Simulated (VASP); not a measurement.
# Ta3Ru2 (P4mm) in VASP: single point with PBEsol

Aim: the single point of Ta3Ru2 with PBEsol.

Program: VASP 6.6.1. These are calculated values, not measurements. Logs are shortened: lines on timing, memory, paths and dates and some standing lists are left out, and cuts for length are marked.

## Step 1: The cell of the first run

Symmetry: P4mm, No. 99, tetragonal system. Conventional cell: a = 3.189 Å, b = 3.189 Å, c = 15.886 Å, α = 90.00°, β = 90.00°, γ = 90.00°. Ta (site symmetry 4mm) has 4 Ru at 2.78 Å and 10 Ta at 2.79 to 3.53 Å within 3.7 Å. Ta (site symmetry 4mm) has 4 Ru at 2.78 Å and 10 Ta at 2.94 to 3.53 Å within 3.7 Å. Within 3.6 Å of Ta (site symmetry 4mm) lie 8 Ru at 2.71 to 2.72 Å and 6 Ta at 3.05 to 3.19 Å. Within 3.6 Å of Ta (site symmetry 4mm) lie 8 Ru at 2.72 Å and 6 Ta at 3.05 to 3.19 Å. Within 3.6 Å of Ta (site symmetry 4mm) lie 8 Ru at 2.71 to 2.72 Å and 6 Ta at 3.05 to 3.19 Å. Ta (site symmetry 4mm) has 12 Ta at 2.79 to 3.19 Å and 2 Ru at 3.26 to 3.51 Å within 3.7 Å. Ru (site symmetry 4mm) has 9 Ta at 2.71 to 3.51 Å and 5 Ru at 3.03 to 3.19 Å within 3.6 Å. Ru (site symmetry 4mm) has 8 Ta at 2.72 Å and 6 Ru at 3.03 to 3.19 Å within 3.6 Å.

## Step 2: Single point, PBEsol (the distance across one plane changed)

INCAR

```
PREC = Accurate
ENCUT = 500
EDIFF = 1E-6
ISMEAR = 0
SIGMA = 0.15
LREAL = F
LASPH = T
NELM = 120
ALGO = Normal
ISIF = 2
LWAVE = F
LCHARG = T
GGA = PS
LELF = T
LVHAR = T
NBANDS = 72
GGA_COMPAT = F
```

KPOINTS

```
regular mesh
0
Gamma
  12 12 3
```

POSCAR

```
Ta3Ru2
1.0
   -3.1889496264      0.0000000000      0.0000000000
    0.0000000000     -3.1889496264      0.0000000000
    0.0000000000      0.0000000000     15.8859032188
Ta Ru
6 4
Direct
    1.0000000000      0.0000000000      0.8295427689
    1.0000000000      0.0000000000      0.0515692692
    1.0000000000      1.0000000000      0.2483810957
    1.0000000000      1.0000000000      0.4405560190
    1.0000000000      1.0000000000      0.6327309424
    0.5000000000      0.5000000000      0.9326874076
    0.5000000000      0.5000000000      0.1539079658
    0.5000000000      0.5000000000      0.3446809014
    0.5000000000      0.5000000000      0.5364311366
    0.5000000000      0.5000000000      0.7272040722
```

Potentials or basis: VASP PAW PBE potentials, release 64 (Ta_pv, Ru_pv).

Run with:

```console
$ cat potpaw_PBE.64/Ta_pv/POTCAR potpaw_PBE.64/Ru_pv/POTCAR > POTCAR
$ mpirun -np 1 vasp_std > vasp.out
```

OUTCAR:

```text
PREC = Accurate
   ENCUT = 500
   EDIFF = 1E-6
   ISMEAR = 0
   LREAL = F
   LASPH = T
   NELM = 120
   ISIF = 2
   GGA = PS

 ion  position               nearest neighbor table
   1  0.000  0.000  0.830-  10 2.78  10 2.78  10 2.78  10 2.78   6 2.79   6 2.79   6 2.79   6 2.79
                             5 3.13   2 3.53
   2  0.000  0.000  0.052-   7 2.78   7 2.78   7 2.78   7 2.78   6 2.94   6 2.94   6 2.94   6 2.94
                             3 3.13   1 3.53
   3  0.000  0.000  0.248-   7 2.71   7 2.71   7 2.71   7 2.71   8 2.72   8 2.72   8 2.72   8 2.72
                             4 3.05   2 3.13
   4  0.000  0.000  0.441-   8 2.72   9 2.72   8 2.72   9 2.72   8 2.72   9 2.72   8 2.72   9 2.72
                             3 3.05   5 3.05
   5  0.000  0.000  0.633-  10 2.71  10 2.71  10 2.71  10 2.71   9 2.72   9 2.72   9 2.72   9 2.72
                             4 3.05   1 3.13
   6  0.500  0.500  0.933-   1 2.79   1 2.79   1 2.79   1 2.79   2 2.94   2 2.94   2 2.94   2 2.94
                            10 3.26
   7  0.500  0.500  0.154-   3 2.71   3 2.71   3 2.71   3 2.71   2 2.78   2 2.78   2 2.78   2 2.78
                             8 3.03
   8  0.500  0.500  0.345-   4 2.72   4 2.72   4 2.72   4 2.72   3 2.72   3 2.72   3 2.72   3 2.72
                             7 3.03   9 3.05
   9  0.500  0.500  0.536-   4 2.72   4 2.72   4 2.72   4 2.72   5 2.72   5 2.72   5 2.72   5 2.72
                            10 3.03   8 3.05
  10  0.500  0.500  0.727-   5 2.71   5 2.71   5 2.71   5 2.71   1 2.78   1 2.78   1 2.78   1 2.78
                             9 3.03   6 3.26

  LATTYP: Found a simple tetragonal cell.
 ALAT       =     3.1889496264
 C/A-ratio  =     4.9815472428

  Lattice vectors:

 A1 = (  -3.1889496264,   0.0000000000,   0.0000000000)
 A2 = (   0.0000000000,  -3.1889496264,   0.0000000000)
 A3 = (   0.0000000000,   0.0000000000,  15.8859032188)

Analysis of symmetry for initial positions (statically):
=====================================================================
 Subroutine PRICEL returns:
 Original cell was already a primitive cell.

 Routine SETGRP: Setting up the symmetry group for a
 simple tetragonal supercell.

 Subroutine GETGRP returns: Found  8 space group operations
 (whereof  8 operations were pure point group operations)
 out of a pool of 16 trial point group operations.

The static configuration has the point symmetry C_4v.

Analysis of symmetry for dynamics (positions and initial velocities):
=====================================================================
 Subroutine PRICEL returns:
 Original cell was already a primitive cell.

 Routine SETGRP: Setting up the symmetry group for a
 simple tetragonal supercell.

 Subroutine GETGRP returns: Found  8 space group operations
 (whereof  8 operations were pure point group operations)
 out of a pool of 16 trial point group operations.

The dynamic configuration has the point symmetry C_4v.

 Subroutine INISYM returns: Found  8 space group operations
 (whereof  8 operations are pure point group operations),
 and found     1 'primitive' translations

----------------------------------------------------------------------------------------

                                     Primitive cell

  volume of cell :     161.5501

  direct lattice vectors                    reciprocal lattice vectors
    -3.188949626  0.000000000  0.000000000    -0.313582877  0.000000000  0.000000000
     0.000000000 -3.188949626  0.000000000     0.000000000 -0.313582877  0.000000000
     0.000000000  0.000000000 15.885903219     0.000000000  0.000000000  0.062948892

  length of vectors
     3.188949626  3.188949626 15.885903219     0.313582877  0.313582877  0.062948892

  position of ions in fractional coordinates (direct lattice)
     0.000000000  0.000000000  0.829542769
     0.000000000  0.000000000  0.051569269
     0.000000000  0.000000000  0.248381096
     0.000000000  0.000000000  0.440556019
     0.000000000  0.000000000  0.632730942
     0.500000000  0.500000000  0.932687408
     0.500000000  0.500000000  0.153907966
     0.500000000  0.500000000  0.344680901
     0.500000000  0.500000000  0.536431137
     0.500000000  0.500000000  0.727204072

  ion indices of the primitive-cell ions
   primitive index   ion index
                 1           1
                 2           2
                 3           3
                 4           4
                 5           5
                 6           6
                 7           7
                 8           8
                 9           9
                10          10

----------------------------------------------------------------------------------------

 KPOINTS: regular mesh

Automatic generation of k-mesh.
 Grid dimensions read from file:
 generate k-points for:   12   12    3

 Generating k-lattice:

  Cartesian coordinates                     Fractional coordinates (reciprocal lattice)
    -0.026131906  0.000000000  0.000000000     0.083333333  0.000000000  0.000000000
     0.000000000 -0.026131906  0.000000000     0.000000000  0.083333333  0.000000000
     0.000000000  0.000000000  0.020982964     0.000000000  0.000000000  0.333333333

  Length of vectors
     0.026131906  0.026131906  0.020982964

  Shift w.r.t. Gamma in fractional coordinates (k-lattice)
     0.000000000  0.000000000  0.000000000

 Subroutine IBZKPT returns following result:
 ===========================================

 Found     56 irreducible k-points:

 Following reciprocal coordinates:
            Coordinates               Weight
  0.000000  0.000000  0.000000      1.000000
  0.083333  0.000000  0.000000      4.000000
  0.166667  0.000000  0.000000      4.000000
  0.250000  0.000000  0.000000      4.000000
  0.333333  0.000000  0.000000      4.000000
  0.416667  0.000000  0.000000      4.000000
[... 16 lines left out ...]
  0.333333  0.333333  0.000000      4.000000
  0.416667  0.333333  0.000000      8.000000
 [... further k-points ...]
   k-points           NKPTS =     56   k-points in BZ     NKDIM =     56   number of bands    NBANDS=     72
   number of dos      NEDOS =    301   number of ions     NIONS =     10
   total plane-waves  NPLWV =  69120
   dimension x,y,z NGX =    24 NGY =   24 NGZ =  120
   dimension x,y,z NGXF=    48 NGYF=   48 NGZF=  240
   ions per type =               6   4
   NGX,Y,Z   is equivalent  to a cutoff of  12.51, 12.51, 12.56 a.u.
   NGXF,Y,Z  is equivalent  to a cutoff of  25.02, 25.02, 25.12 a.u.
 SYSTEM =  unknown system
   PREC   = accura    normal or accurate (medium, high low for compatibility)
   ISTART =      0    job   : 0-new  1-cont  2-samecut
   ICHARG =      2    charge: 1-file 2-atom 10-const
   ISPIN  =      1    spin polarized calculation?
   LNONCOLLINEAR =      F non collinear calculations
   LSORBIT =      F    spin-orbit coupling
   LASPH  =      T    aspherical Exc in radial PAW
   ENCUT  =  500.0 eV  36.75 Ry    6.06 a.u.   5.81  5.81 28.96*2*pi/ulx,y,z
   NELM   =    120;   NELMIN=  2; NELMDL= -5     # of ELM steps
   EDIFF  = 0.1E-05   stopping-criterion for ELM
   LREAL  =      F    real-space projection
   EDIFFG = 0.1E-04   stopping-criterion for IOM
   NSW    =      0    number of steps for IOM
   IBRION =     -1    ionic relax: 0-MD 1-quasi-New 2-CG
   NFREE  =      0    steps in history (QN), initial steepest desc. (CG)
   ISIF   =      2    stress and relaxation
   ISYM   =      2    0-nonsym 1-usesym 2-fastsym
   POTIM  = 0.5000    time-step for ionic-motion
   TEBEG  =    0.0;   TEEND  =   0.0 temperature during run
   PSTRESS=    0.0 pullay stress
   NELECT =     122.0000    total number of electrons
   NUPDOWN=      -1.0000    fix difference up-down
   EMIN   =  10.00;   EMAX   =-10.00  energy-range for DOS
   EFERMI =   0.00;   METHOD = LEGACY
   ISMEAR =     0;   SIGMA  =   0.15  broadening in eV -4-tet -1-fermi 0-gaus
   EFERMI_NEDOS =   21; number of points for ismear=-14 and -15
   IALGO  =     38    algorithm
   IMIX   =      4    mixing-type and parameters
     AMIX     =   0.40;   BMIX     =  1.00
     AMIX_MAG =   1.60;   BMIX_MAG =  1.00
  volume/ion in A,a.u.               =      16.16       109.02
  Fermi-wavevector in a.u.,A,eV,Ry     =   1.490822  2.817244 30.239619  2.222549
  Thomas-Fermi vector in A             =   2.603555
   LORBIT       =      0    0 simple, 1 ext, 2 COOP (PROOUT), +10 PAW based schemes
   GGA     = PS    functional components
   LHFCALC =     F    Hartree Fock is set to
   AEXX    =    0.0000 exact exchange contribution
   IVDW    =     0    specifies the selected vdW correction
   LEPSILON=     F    determine dielectric tensor
   LRPA    =     F    only Hartree local field effects (RPA)
 non-spin polarized calculation
 Gauss-broadening in eV      SIGMA  =   0.15
  energy-cutoff  :      500.00
  volume of cell :      161.55
 maximum number of plane-waves:      4160
 NGX is ok and might be reduce to    24
   NGX = 11   NGY = 11   NGZ = 57

 number of electron     121.9999981 magnetization

 Free energy of the ion-electron system (eV)
  ---------------------------------------------------
  ext. energy  EPLUGINS =         0.00000000
  ---------------------------------------------------
  free energy    TOTEN  =      -118.40057179 eV

  energy without entropy =     -118.28357905  energy(sigma->0) =     -118.34207542

 E-fermi :   8.6122     XC(G=0): -13.2803

 val. band max:        8.6107574636   @ k =   0.5000   0.0833   0.3333
 cond. band min:       8.6125976350   @ k =   0.5000   0.5000   0.3333
 fundamental gap:      0.0018401714
 Fermi energy:         8.6121616606

 k-point     1 :       0.0000    0.0000    0.0000
  band No.  band energies     occupation
      1     -34.6199      2.00000
      2     -34.5516      2.00000
      3     -34.5353      2.00000
      4     -34.5353      2.00000
      5     -34.5215      2.00000
      6     -34.5215      2.00000
[... 64 lines left out ...]
     71      10.2230      0.00000
     72      10.2326      0.00000
[... 1723 lines left out ...]
     71      10.9744      0.00000
     72      11.7414      0.00000

 [... further k-points ...]
[... 5 lines left out ...]
  --------------------------------------------------------------------------------------
  -------------------------------------------------------------------------------------
  Total       -2.4147097     -2.4147097     -3.7272494      0.0000000     -0.0000000      0.0000000
  in kB      -23.9479467    -23.9479467    -36.9650929      0.0000000     -0.0000000      0.0000000
  external PRESSURE =     -28.2869955 kB  Pullay stress =       0.0000000 kB

 VOLUME and BASIS-vectors are now :
 -----------------------------------------------------------------------------
  energy-cutoff  :      500.00
  volume of cell :      161.55
      direct lattice vectors                 reciprocal lattice vectors
    -3.188949626  0.000000000  0.000000000    -0.313582877  0.000000000  0.000000000
     0.000000000 -3.188949626  0.000000000     0.000000000 -0.313582877  0.000000000
     0.000000000  0.000000000 15.885903219     0.000000000  0.000000000  0.062948892

 POSITION                                       TOTAL-FORCE (eV/Angst)
 -----------------------------------------------------------------------------------
      0.00000      0.00000     13.17804         0.000000      0.000000     -0.048482
      0.00000      0.00000      0.81922         0.000000      0.000000     -1.212316
      0.00000      0.00000      3.94576         0.000000      0.000000      0.002551
      0.00000      0.00000      6.99863         0.000000     -0.000000      0.057692
      0.00000      0.00000     10.05150         0.000000      0.000000     -0.056975
     -1.59447     -1.59447     14.81658         0.000000      0.000000      1.634114
     -1.59447     -1.59447      2.44497         0.000000      0.000000     -0.402900
     -1.59447     -1.59447      5.47557         0.000000      0.000000     -0.054017
     -1.59447     -1.59447      8.52169         0.000000      0.000000     -0.035756
     -1.59447     -1.59447     11.55229        -0.000000      0.000000      0.116089
 -----------------------------------------------------------------------------------
    total drift:                               -0.000000      0.000000     -0.000293

  FREE ENERGIE OF THE ION-ELECTRON SYSTEM (eV)
  ---------------------------------------------------
  free  energy   TOTEN  =      -118.4005717912 eV

  energy  without entropy=     -118.2835790473  energy(sigma->0) =     -118.34207542
```

Run time: 24 min. Hardware: 1 thread of Intel Xeon 8259CL, shared host; peak memory 0.56 GiB.

Results:

* Free energy: -118.4006 eV
* Pressure: -2.8 GPa
* Largest force: 1.634 eV/Å
* Band gap on the k mesh: zero (bands 61 and 62 overlap by 0.59 eV)

Forces in eV/Å, atoms in the order of the input:
```
Ta   0.000  0.000 -0.048
Ta   0.000  0.000 -1.212
Ta   0.000  0.000  0.003
Ta   0.000  0.000  0.058
Ta   0.000  0.000 -0.057
Ta   0.000  0.000  1.634
Ru   0.000  0.000 -0.403
Ru   0.000  0.000 -0.054
Ru   0.000  0.000 -0.036
Ru   0.000  0.000  0.116
```

Caveat: the cell differs from its parent crystal (the distance across one plane changed); the PAW data sets were made with another functional, which shifts forces and pressure a little; spin-orbit coupling is left out, which moves the levels of the heavy elements.
